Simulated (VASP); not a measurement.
# Si2Ni: the relaxed cell at several levels of theory

Aim: relax Si2Ni at several levels of theory and compare the cells. The starting structure is a measured crystal structure from the Crystallography Open Database. The first relaxation on each setting starts from this cell expanded by 3 % in volume.

Main program and level: VASP 6.6.1; Kohn-Sham DFT with plane waves and PAW; PBEsol, LDA, PBE, PBEsol + D3(BJ), r2SCAN, PBEsol+U (Ni d 6.2 eV), LDA+U (Ni d 6.2 eV) and r2SCAN + rVV10.

### Step 1. The structure

It takes space group Fm-3m (No. 225, cubic). Conventional cell: a = 5.406 Å, b = 5.406 Å, c = 5.406 Å, α = 90.00°, β = 90.00°, γ = 90.00°. Ni has 8 Si at 2.34 Å nearest. Nearest to Si lie 4 Ni at 2.34 Å. Farther neighbours are not listed.

Coordinates:

```cif
data_structure
_symmetry_space_group_name_H-M 'P 1'
_symmetry_Int_Tables_number 1
_cell_length_a 3.8226
_cell_length_b 3.8226
_cell_length_c 7.6452
_cell_angle_alpha 60.000
_cell_angle_beta 60.000
_cell_angle_gamma 60.000
_cell_volume 78.99
loop_
_atom_site_label
_atom_site_type_symbol
_atom_site_fract_x
_atom_site_fract_y
_atom_site_fract_z
_atom_site_occupancy
Ni1 Ni 0.00000 0.00000 0.00000 1
Ni2 Ni 0.00000 0.00000 0.50000 1
Si3 Si 0.75000 0.75000 0.37500 1
Si4 Si 0.75000 0.75000 0.87500 1
Si5 Si 0.25000 0.25000 0.12500 1
Si6 Si 0.25000 0.25000 0.62500 1
```

### Step 2. Relaxation with PBEsol

PBEsol restores the gradient expansion of exchange and is tuned for the cells of solids. This run starts from the cell of an earlier relaxation, which isn't shown; the restart sets up the plane waves anew.

File INCAR:

```
SYSTEM = Si2Ni
PREC = Accurate
ENCUT = 450
EDIFF = 1E-06
NELM = 100
ISMEAR = 0
SIGMA = 0.05
LREAL = .FALSE.
ALGO = Normal
GGA = PS
NBANDS = 27
ISPIN = 2
MAGMOM = 1 -1 0 0 0 0
LASPH = .TRUE.
LMAXMIX = 4
LORBIT = 11
LWAVE = .FALSE.
LCHARG = .FALSE.
KPAR = 8
IBRION = 2
NSW = 50
ISIF = 3
EDIFFG = -0.006
```

File POSCAR:

```
Si2Ni
1.0
    0.0000000000      2.6987474753      2.6987474753
    2.6987474753      0.0000000000      2.6987474753
    5.3869621656      5.3869621656      0.0105327852
Ni Si
2 4
Direct
    0.0000000000      0.0000000000      0.0000000000
    0.0000000000      0.0000000000      0.5000000000
    0.7497701526      0.7497701526      0.3753447711
    0.7497701526      0.7497701526      0.8753447711
    0.2502298474      0.2502298474      0.1246552289
    0.2502298474      0.2502298474      0.6246552289
```

File KPOINTS:

```
Automatic mesh
0
Gamma
10 10 10
0 0 0
```

PAW data sets: Ni and Si (PBE family, release 64).

On the command line:

```console
$ mpirun -np 8 vasp_std
```

Log:

```text
[banner, memory and clock lines left out]
running    8 mpi-ranks, on    1 nodes
 distrk:  each k-point on    1 cores,    8 groups
 distr:  one band on    1 cores,    1 groups

 POSCAR found type information on POSCAR NiSi
 POSCAR found :  2 types and       6 ions
|                                                                             |
|           W    W    AA    RRRRR   N    N  II  N    N   GGGG   !!!           |
|           W    W   A  A   R    R  NN   N  II  NN   N  G    G  !!!           |
|           W    W  A    A  R    R  N N  N  II  N N  N  G       !!!           |
|           W WW W  AAAAAA  RRRRR   N  N N  II  N  N N  G  GGG   !            |
|           WW  WW  A    A  R   R   N   NN  II  N   NN  G    G                |
|           W    W  A    A  R    R  N    N  II  N    N   GGGG   !!!           |
|                                                                             |
|     For optimal performance we recommend to set                             |
|       NCORE = 2 up to number-of-cores-per-socket                            |
|     NCORE specifies how many cores store one orbital (NPAR=cpu/NCORE).      |
|     This setting can greatly improve the performance of VASP for DFT.       |
|     The default, NCORE=1 might be grossly inefficient on modern             |
|     multi-core architectures or massively parallel machines. Do your        |
|     Unfortunately you need to use the default for GW and RPA                |
|     calculations (for HF NCORE is supported but not extensively tested      |
|     yet).                                                                   |
|                                                                             |

|                                                                             |
|               ----> ADVICE to this user running VASP <----                  |
|                                                                             |
|     You enforced a specific xc type in the INCAR file but a different       |
|     [... a line on the potential file left out ...]
|     I HOPE YOU KNOW WHAT YOU ARE DOING!                                     |
|                                                                             |

 LDA part: xc-table for (Slater+PW92), standard interpolation
 POSCAR, INCAR and KPOINTS ok, starting setup
 FFT: planning ... GRIDC
 FFT: planning ... GRID_SOFT
 FFT: planning ... GRID
 WAVECAR not read
 entering main loop
       N       E                     dE             d eps       ncg     rms          rms(c)
DAV:   1     0.184342770734E+03    0.18434E+03   -0.13829E+04 12536   0.124E+03
DAV:   2    -0.278666186212E+02   -0.21221E+03   -0.20057E+03 12623   0.279E+02
DAV:   3    -0.419051189726E+02   -0.14039E+02   -0.13590E+02 15593   0.822E+01
DAV:   4    -0.423093950388E+02   -0.40428E+00   -0.40125E+00 15596   0.131E+01
DAV:   5    -0.423214388661E+02   -0.12044E-01   -0.12035E-01 16294   0.236E+00    0.253E+01
DAV:   6    -0.522921206618E+02   -0.99707E+01   -0.10895E+02 14691   0.187E+02    0.373E+01
DAV:   7    -0.384674378748E+02    0.13825E+02   -0.29895E+01 15246   0.112E+02    0.768E+00
DAV:   8    -0.381032111840E+02    0.36423E+00   -0.71173E+00 19189   0.371E+01    0.480E+00
DAV:   9    -0.379682451412E+02    0.13497E+00   -0.10065E+00 17643   0.140E+01    0.111E+00
DAV:  10    -0.379667310546E+02    0.15141E-02   -0.24304E-02 18528   0.215E+00    0.650E-01
DAV:  11    -0.379644775746E+02    0.22535E-02   -0.24558E-03 15524   0.333E-01    0.371E-01
DAV:  12    -0.379641695890E+02    0.30799E-03   -0.70663E-04 15719   0.212E-01    0.124E-01
DAV:  13    -0.379641975115E+02   -0.27922E-04   -0.62683E-05 15620   0.653E-02    0.763E-02
DAV:  14    -0.379641815190E+02    0.15992E-04   -0.33133E-05 17765   0.982E-02    0.351E-02
DAV:  15    -0.379641780271E+02    0.34919E-05   -0.17681E-05 19210   0.570E-02    0.761E-03
DAV:  16    -0.379641778614E+02    0.16572E-06   -0.13475E-06  8209   0.123E-02
   1 F= -.37964178E+02 E0= -.37962758E+02  d E =-.379642E+02  mag=    -0.0000
 curvature:   0.00 expect dE= 0.000E+00 dE for cont linesearch  0.000E+00
 trial: gam= 0.00000 g(F)=  0.908E-07 g(S)=  0.151E-05 ort = 0.000E+00 (trialstep = 0.100E+01)
 search vector abs. value=  0.160E-05
 reached required accuracy - stopping structural energy minimisation
```

Elapsed: 53 s, on 8 MPI ranks of AMD EPYC 9R45, shared host; peak memory 3.5 GiB; 6.8 min of CPU time.

Lines that name or quote the potential files are left out of all logs, and their timing lines are given in words.

Parts of OUTCAR (step 2):

```text
ion  position               nearest neighbor table
   1  0.000  0.000  0.000-   3 2.33   6 2.33   4 2.34   4 2.34   5 2.34   5 2.34   5 2.34   4 2.34

  LATTYP: Found a trigonal (rhomboedric) cell.
 ALAT       =     6.5933570975
 COS(alpha) =     0.8324627809

 Subroutine GETGRP returns: Found 12 space group operations
 (whereof 12 operations were pure point group operations)

The static configuration has the point symmetry D_3d.

 Found    116 irreducible k-points:

   k-points           NKPTS =    116   k-points in BZ     NKDIM =    116   number of bands    NBANDS=     27

   dimension x,y,z NGX =    28 NGY =   28 NGZ =   54
   dimension x,y,z NGXF=    56 NGYF=   56 NGZF=  108

   ENCUT  =  450.0 eV  33.07 Ry    5.75 a.u.   6.60  6.60 13.18*2*pi/ulx,y,z

   NELECT =      36.0000    total number of electrons

 k-points in reciprocal lattice and weights: Automatic mesh
   0.00000000  0.00000000  0.00000000       0.001
   0.10000000  0.00000000  0.00000000       0.006
   0.20000000  0.00000000  0.00000000       0.006
   0.30000000  0.00000000 -0.00000000       0.006
   0.40000000  0.00000000 -0.00000000       0.006
   0.50000000  0.00000000 -0.00000000       0.003
   0.10000000  0.10000000  0.00000000       0.006
   0.20000000  0.10000000  0.00000000       0.012
   0.30000000  0.10000000 -0.00000000       0.012
[...]
0.00000000  0.00000000  0.50000000       0.001
   0.50000000  0.00000000  0.50000000       0.003

 average (electrostatic) potential at core
       1 -82.0466       2 -82.0466       3 -79.5316       4 -79.5316       5 -79.5316
       6 -79.5316

 E-fermi :  10.4942

 spin component 1
 k-point     1 :       0.0000    0.0000    0.0000
  band No.  band energies     occupation
    ...
     12       7.0976      1.00000
     13       7.0976      1.00000
     14       9.0041      1.00000
     15       9.0041      1.00000
     16      10.2665      1.00000
     17      12.1894      0.00000
     18      12.1894      0.00000
     19      12.1982      0.00000
     20      12.2183      0.00000
     21      12.2677      0.00000
    ...

 k-point     2 :       0.1000    0.0000    0.0000
  band No.  band energies     occupation
    ...
     12       6.9946      1.00000
     13       7.0892      1.00000
     14       8.5809      1.00000
     15       8.7225      1.00000
     16       9.9128      1.00000
     17      11.1447      0.00000
     18      11.3892      0.00000
     19      11.5219      0.00000
     20      11.5564      0.00000
     21      12.7437      0.00000
    ...

 k-point     3 :       0.2000    0.0000    0.0000
  band No.  band energies     occupation
    ...
     12       6.9076      1.00000
     13       7.0630      1.00000
     14       8.1010      1.00000
     15       8.1735      1.00000
     16       8.5637      1.00000
     17      10.7155      0.00000
     18      10.7489      0.00000
     19      10.9115      0.00000
     20      11.3806      0.00000
     21      13.2437      0.00000
    ...

 k-point     4 :       0.3000    0.0000   -0.0000
  band No.  band energies     occupation
    ...
     14       7.4851      1.00000
     15       7.6793      1.00000
     16       7.7785      1.00000
     17       9.9378      1.00000
     18       9.9722      1.00000
     19      10.5742      0.01180
     20      11.8391      0.00000
     21      12.7030      0.00000
     22      12.7172      0.00000
     23      13.3930      0.00000
    ...

 k-point     5 :       0.4000    0.0000   -0.0000
  band No.  band energies     occupation
    ...
     15       7.3526      1.00000
     16       7.3952      1.00000
     17       9.2854      1.00000
     18       9.3212      1.00000
     19      10.2463      1.00000
     20      12.1474      0.00000
     21      12.1719      0.00000
     22      12.3869      0.00000
     23      12.4009      0.00000
     24      13.2666      0.00000
    ...

 k-point     6 :       0.5000    0.0000   -0.0000
  band No.  band energies     occupation
    ...
     15       7.0965      1.00000
     16       7.3225      1.00000
     17       9.0011      1.00000
     18       9.0385      1.00000
     19      10.0652      1.00000
     20      11.8066      0.00000
     21      12.2446      0.00000
     22      12.2881      0.00000
     23      12.3022      0.00000
     24      13.1356      0.00000
    ...

  Total       -0.0073819     -0.0073819     -0.0073819     -0.0020210      0.0020210      0.0020210
  in kB       -0.1508706     -0.1508706     -0.1508706     -0.0413058      0.0413058      0.0413058
  external PRESSURE =      -0.1508706 kB  Pullay stress =       0.0000000 kB

  energy-cutoff  :      450.00
  volume of cell :       78.39
      direct lattice vectors                 reciprocal lattice vectors
     0.000000000  2.698747475  2.698747475    -0.185452434  0.185089830  0.185452434
     2.698747475  0.000000000  2.698747475     0.185089830 -0.185452434  0.185452434
     5.386962166  5.386962166  0.010532785     0.092907519  0.092907519 -0.092907519

 POSITION                                       TOTAL-FORCE (eV/Angst)
 -----------------------------------------------------------------------------------
      0.00000      0.00000      0.00000        -0.000000      0.000000     -0.000000
      2.69348      2.69348      0.00527        -0.000000     -0.000000     -0.000000
      4.04541      4.04541      4.05083         0.000396      0.000396     -0.000396
      6.73889      6.73889      4.05610         0.000396      0.000396     -0.000396
      1.34682      1.34682      1.35193        -0.000396     -0.000396      0.000396
      4.04030      4.04030      1.35719        -0.000396     -0.000396      0.000396
 -----------------------------------------------------------------------------------
    total drift:                                0.000000      0.000000      0.000000

  FREE ENERGIE OF THE ION-ELECTRON SYSTEM (eV)
  ---------------------------------------------------
  free  energy   TOTEN  =       -37.9641778614 eV

  energy  without entropy=      -37.9613376296  energy(sigma->0) =      -37.96275775

 reached required accuracy - stopping structural energy minimisation

 total charge
# of ion       s       p       d       tot
------------------------------------------
    1        0.569   0.817   8.462   9.848
    2        0.569   0.817   8.462   9.848
    3        0.740   0.847   0.000   1.587
    4        0.740   0.847   0.000   1.587
    5        0.740   0.847   0.000   1.587
    6        0.740   0.847   0.000   1.587
--------------------------------------------------
tot          4.098   5.024  16.923  26.045

 magnetization (x)
# of ion       s       p       d       tot
------------------------------------------
    1       -0.000  -0.000   0.000  -0.000
    2        0.000   0.000  -0.000   0.000
    3        0.000   0.000   0.000   0.000
    4       -0.000  -0.000   0.000  -0.000
    5       -0.000  -0.000   0.000  -0.000
    6        0.000   0.000   0.000   0.000
--------------------------------------------------
tot          0.000   0.000   0.000   0.000

[... 1 further part left out ...]
```

The moments of the start collapse, so the state is non-magnetic; other starts or orders were not tried. The PAW data sets were made with PBE, which is usual practice but a small mismatch for other functionals. The run keeps the 12 symmetry operations of its start, so it cannot find a distortion of lower symmetry.

With PBEsol the relaxed cell holds 13.065 Å³ an atom, -0.76 % against the measured cell, with a = 5.392 Å.

### Step 3. Relaxation with LDA

LDA, the lowest rung, knows the local density alone. This run starts from the cell of an earlier relaxation, which isn't shown; the restart sets up the plane waves anew.

INCAR: that of step 2 with these lines changed.

```diff
@@ -9,3 +9,3 @@
 ALGO = Normal
-GGA = PS
+GGA = CA
 NBANDS = 27
```

File POSCAR:

```
Si2Ni
1.0
    0.0000000000      2.6781395912      2.6781395912
    2.6781395912      0.0000000000      2.6781395912
    5.3499985447      5.3499985447      0.0062806377
Ni Si
2 4
Direct
    0.0000000000      0.0000000000      0.0000000000
    0.0000000000      0.0000000000      0.5000000000
    0.7499323164      0.7499323164      0.3751015254
    0.7499323164      0.7499323164      0.8751015254
    0.2500676836      0.2500676836      0.1248984746
    0.2500676836      0.2500676836      0.6248984746
```

KPOINTS is that of step 2.

The projector-augmented-wave data sets are Ni and Si (LDA family, release 64).

On the command line:

```console
$ mpirun -np 8 vasp_std
```

Log:

```text
[banner, memory and clock lines left out]
running    8 mpi-ranks, on    1 nodes
[...]
[... a notice as in an earlier step ...]

 LDA part: xc-table for (Slater(with rela. corr.)+CA(PZ))
 , standard interpolation
 POSCAR, INCAR and KPOINTS ok, starting setup
[...]
entering main loop
       N       E                     dE             d eps       ncg     rms          rms(c)
DAV:   1     0.185557975554E+03    0.18556E+03   -0.13885E+04 12560   0.125E+03
DAV:   2    -0.289848764589E+02   -0.21454E+03   -0.20320E+03 12680   0.282E+02
DAV:   3    -0.432844858000E+02   -0.14300E+02   -0.13840E+02 15411   0.833E+01
DAV:   4    -0.437245546904E+02   -0.44007E+00   -0.43706E+00 15726   0.138E+01
[...]
DAV:  14    -0.397982879068E+02    0.12970E-04   -0.16872E-05 18240   0.754E-02    0.290E-02
DAV:  15    -0.397982842614E+02    0.36454E-05   -0.10372E-05 19212   0.457E-02    0.895E-03
DAV:  16    -0.397982840253E+02    0.23608E-06   -0.10346E-06  7974   0.161E-02
   1 F= -.39798284E+02 E0= -.39796786E+02  d E =-.397983E+02  mag=     0.0000
[...]
reached required accuracy - stopping structural energy minimisation
```

It took 45 s on 8 MPI ranks; peak memory 3.1 GiB; 5.8 min of CPU time.

OUTCAR, selected parts (step 3):

```text
  Total        0.0001428      0.0001428      0.0001428     -0.0012240      0.0012240      0.0012240
  in kB        0.0029831      0.0029831      0.0029831     -0.0255682      0.0255682      0.0255682
  external PRESSURE =       0.0029831 kB  Pullay stress =       0.0000000 kB

 POSITION                                       TOTAL-FORCE (eV/Angst)
 -----------------------------------------------------------------------------------
      0.00000      0.00000      0.00000         0.000000      0.000000      0.000000
      2.67500      2.67500      0.00314         0.000000      0.000000     -0.000000
      4.01522      4.01522      4.01920         0.002997      0.002997     -0.002997
      6.69022      6.69022      4.02234         0.002997      0.002997     -0.002997
      1.33792      1.33792      1.34022        -0.002997     -0.002997      0.002997
      4.01292      4.01292      1.34336        -0.002997     -0.002997      0.002997
 -----------------------------------------------------------------------------------
    total drift:                                0.000000      0.000000      0.000000

  FREE ENERGIE OF THE ION-ELECTRON SYSTEM (eV)
  ---------------------------------------------------
  free  energy   TOTEN  =       -39.7982840253 eV

  energy  without entropy=      -39.7952886526  energy(sigma->0) =      -39.79678634

[... 3 parts as in an earlier step ...]

[... 2 further parts left out ...]
[key lines of the parts left out:]
E-fermi :  10.8214
```

With LDA the relaxed cell holds 12.783 Å³ an atom, -2.90 % against the measured cell, with a = 5.353 Å. That is -2.16 % from PBEsol.

(Continued in part 2 of 3.)

[Lines on the potential files, build, host, timing and source positions are cut from VASP's logs without a mark.]

[Logs are printed without paths, hosts, clocks, repeated set-up lines and the standing remarks that a program may print on its own settings, such as how far it seeks lower states.]

[Hosts, paths, dates, database ids (printed as entryN), source tags and the programs' standing remarks are cut or masked in the printed files.]
